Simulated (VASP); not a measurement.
These are LDA (Ceperley-Alder, Perdew-Zunger), VASP's LDA PAW potentials (set 64) (plane waves; VASP 6.6.1) values and carry that method's errors. For the first row: Numerical set-up: 520 eV cut-off, 8×8×8 Γ-centred mesh, Gaussian smearing of 0.050 eV, potentials Zn Te.

```tsv
system	energy (eV/atom)
ZnTe (zinc blende)	-3.2381
Zn (hcp)	-1.8839
Te (trig)	-3.8041
```

The references are the elements' solids at the same level; no temperature or zero-point terms are added.  Spin-orbit coupling is left out for the compound and the elements alike.

Problem. What is the formation energy per atom of ZnTe?

Solution. The references average (1×(-1.8839) + 1×(-3.8041))/2 = -2.8440 eV, so the formation energy is -3.2381 − (-2.8440) = -0.394 eV/atom. Measured: -0.610 eV/atom at 298 K (as given by Yubo Zhang et al., npj Computational Materials (2018), doi:10.1038/s41524-018-0065-z).
